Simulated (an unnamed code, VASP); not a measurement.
# Ge3N4 (P31c) in two plane-wave programs, part 3 of 3

Aim: how closely do two programs agree when they are given the same cell, functional and k mesh? Of the first pair: The structure shown is the start of the unnamed-code relaxation below; VASP solves that cell, so the two are compared at the walk's first step.

VASP 6.6.1 and the unnamed code.

So far. Step 4 (Comparison): The forces differ by 6.0 meV/Å r.m.s., which is 16.6 % of the r.m.s. force of 0.036 eV/Å (both taken over all components). Step 5 (unnamed code: relaxation, LDA): This is the run of step 2 again, met here at its other cell.

## Step 6: VASP: single point, LDA, relaxed cell, pair 2

Level of this step: LDA; plane waves and PAW (Ge_d, N) (VASP).

The same cell, functional (in two slightly different forms), mesh and smearing now go to VASP, with its own data sets.

INCAR

```
SYSTEM = Ge3N4
PREC = Accurate
ENCUT = 600
EDIFF = 1E-06
NELM = 120
ISMEAR = -1
SIGMA = 0.01
LREAL = .FALSE.
ALGO = Normal
GGA = PW92
NBANDS = 144
LORBIT = 11
LWAVE = .FALSE.
LCHARG = .FALSE.
ISIF = 2
LASPH = .TRUE.
GGA_COMPAT = .FALSE.
EFERMI = MIDGAP
KPAR = 4
```

POSCAR

```
Ge3N4
1.0
    8.1649915050      0.0000000000      0.0000000000
   -4.0824957525      7.0710900650      0.0000000000
    0.0000000000      0.0000000000      5.9030579274
Ge N
12 16
Direct
    0.1678348729      0.2532933076      0.0239136058
    0.4893765481      0.5718903523      0.7268221627
    0.2532933076      0.1678348729      0.5239136058
    0.0825138042      0.5106234519      0.7268221627
    0.9174861958      0.4281096477      0.2268221627
    0.8321651271      0.0854584347      0.5239136058
    0.7467066924      0.9145415653      0.0239136058
    0.5106234519      0.0825138042      0.2268221627
    0.4281096477      0.9174861958      0.7268221627
    0.9145415653      0.7467066924      0.5239136058
    0.5718903523      0.4893765481      0.2268221627
    0.0854584347      0.8321651271      0.0239136058
    0.6792964398      0.9958321169      0.7699435123
    0.0041678831      0.6834643229      0.7699435123
    0.6129515329      0.6567927662      0.9987853724
    0.0438412334      0.3870484671      0.9987853724
    0.3207035602      0.3165356771      0.2699435123
    0.9561587666      0.3432072338      0.4987853724
    0.6834643229      0.0041678831      0.2699435123
    0.0000000000      0.0000000000      0.0251843480
    0.3432072338      0.9561587666      0.9987853724
    0.3165356771      0.3207035602      0.7699435123
    0.9958321169      0.6792964398      0.2699435123
    0.6567927662      0.6129515329      0.4987853724
    0.0000000000      0.0000000000      0.5251843480
    0.6666666667      0.3333333333      0.1664277024
    0.3870484671      0.0438412334      0.4987853724
    0.3333333333      0.6666666667      0.6664277024
```

KPOINTS

```
Automatic mesh
0
Gamma
4 4 5
0 0 0
```

Potentials, in the order of the species: Ge_d and N (LDA family, release 64).

Launch:

```bash
mpirun -np 4 vasp_std
```

The log of the run:

```text
[banner, memory and clock lines left out]
running    4 mpi-ranks, on    1 nodes
[...]
[... a notice as in an earlier step ...]

 [... a notice as in an earlier step ...]

 LDA part: xc-table for (Slater(with rela. corr.)+PW92), standard interpolation
 POSCAR, INCAR and KPOINTS ok, starting setup
[...]
entering main loop
       N       E                     dE             d eps       ncg     rms          rms(c)
DAV:   1     0.574579982338E+04    0.57458E+04   -0.95425E+04  5184   0.491E+03
DAV:   2     0.132132056351E+04   -0.44245E+04   -0.41656E+04  4032   0.150E+03
DAV:   3    -0.121126740871E+02   -0.13334E+04   -0.12645E+04  4232   0.387E+02
DAV:   4    -0.233945195009E+03   -0.22183E+03   -0.21791E+03  4568   0.165E+02
[...]
DAV:  14    -0.212998209513E+03   -0.16156E-05   -0.45826E-05  5416   0.777E-02    0.555E-03
DAV:  15    -0.212998209986E+03   -0.47339E-06   -0.14302E-05  5280   0.345E-02    0.248E-03
DAV:  16    -0.212998210109E+03   -0.12324E-06   -0.19541E-06  2960   0.240E-02
   1 F= -.21299821E+03 E0= -.21299821E+03  d E =0.000000E+00
```

Parts of OUTCAR (step 6):

```text
  Total        1.4581985      1.4581985      1.4437655      0.0000000      0.0000000     -0.0000000
  in kB        6.8550099      6.8550099      6.7871602      0.0000000      0.0000000     -0.0000000
  external PRESSURE =       6.8323934 kB  Pullay stress =       0.0000000 kB

 POSITION                                       TOTAL-FORCE (eV/Angst)
 -----------------------------------------------------------------------------------
      0.33630      1.79106      0.14116         0.000076     -0.000228      0.003920
      1.66102      4.04389      4.29047         0.010788      0.003307     -0.008650
      1.38295      1.18678      3.09269        -0.000236     -0.000048      0.003920
     -1.41089      3.61066      4.29047        -0.002531     -0.010996     -0.008650
      5.74351      3.02720      1.33894         0.010788     -0.003307     -0.008650
      6.44574      0.60428      3.09269         0.000160     -0.000180      0.003920
      2.36324      6.46681      0.14116         0.000160      0.000180      0.003920
      3.83237      0.58346      1.33894        -0.008258     -0.007690     -0.008650
     -0.25012      6.48763      4.29047        -0.008258      0.007690     -0.008650
      4.41880      5.28003      3.09269         0.000076      0.000228      0.003920
      2.67160      3.46043      1.33894        -0.002531      0.010996     -0.008650
     -2.69954      5.88431      0.14116        -0.000236      0.000048      0.003920
      1.48097      7.04162      4.54502        -0.001192      0.008657      0.007507
     -2.75621      4.83284      4.54502        -0.006901     -0.005361      0.007507
[...]
-----------------------------------------------------------------------------------
    total drift:                               -0.000006     -0.000010      0.001281

  FREE ENERGIE OF THE ION-ELECTRON SYSTEM (eV)
  ---------------------------------------------------
  free  energy   TOTEN  =      -212.9982101093 eV

  energy  without entropy=     -212.9982101093  energy(sigma->0) =     -212.99821011

[... 1 part as in an earlier step ...]

[... 2 further parts left out ...]
[key lines of the parts left out:]
E-fermi :   6.1020
```

The run ends at a pressure of 0.68 GPa, with forces up to 0.020 eV/Å.

## Step 7: Side by side

What differs besides the data sets and the points named for the pairs above, as far as they apply: the cutoff is 420 eV in the unnamed code and 600 eV in VASP; the unnamed code's pressure holds a Pulay correction, VASP's none. Total energies have different zeros and are not compared.

The two programs side by side:

```
              quantity  unnamed  VASP  difference
        pressure (GPa)    0.00   0.68       -0.69
gap on the k mesh (eV)   2.471  2.492      -0.021
```

The largest component of a force difference here is 20 meV/Å. A gap on the mesh is an upper bound, since the band edges may lie between its points.

## Step 8: Summary of results

| Item | Value |
| --- | --- |
| r.m.s. force difference (single point, LDA, start cell, pair 1) | 6 meV/Å |
| difference in gap on the k mesh (single point, LDA, relaxed cell, pair 2) | -0.021 eV |
| r.m.s. force difference (single point, LDA, relaxed cell, pair 2) | 6.1 meV/Å |
| difference in pressure (single point, LDA, relaxed cell, pair 2) | -0.69 GPa |

In words: The difference in pressure is -0.69 GPa (single point, LDA, relaxed cell, pair 2), within the 1 GPa picked in this series as the mark of a large difference. Such differences can come from data sets, numerical settings and the points named under the comparisons, not from the functional's error against experiment.

[Lines on the potential files, build, host, timing and source positions are cut from VASP's logs without a mark.]

[Logs are printed without paths, hosts, clocks, repeated set-up lines and the standing remarks that a program may print on its own settings, such as how far it seeks lower states.]

[Hosts, paths, dates, database ids (printed as entryN), source tags and the programs' standing remarks are cut or masked in the printed files.]

[VASP runs that did not converge can be left out without a line of their own.]
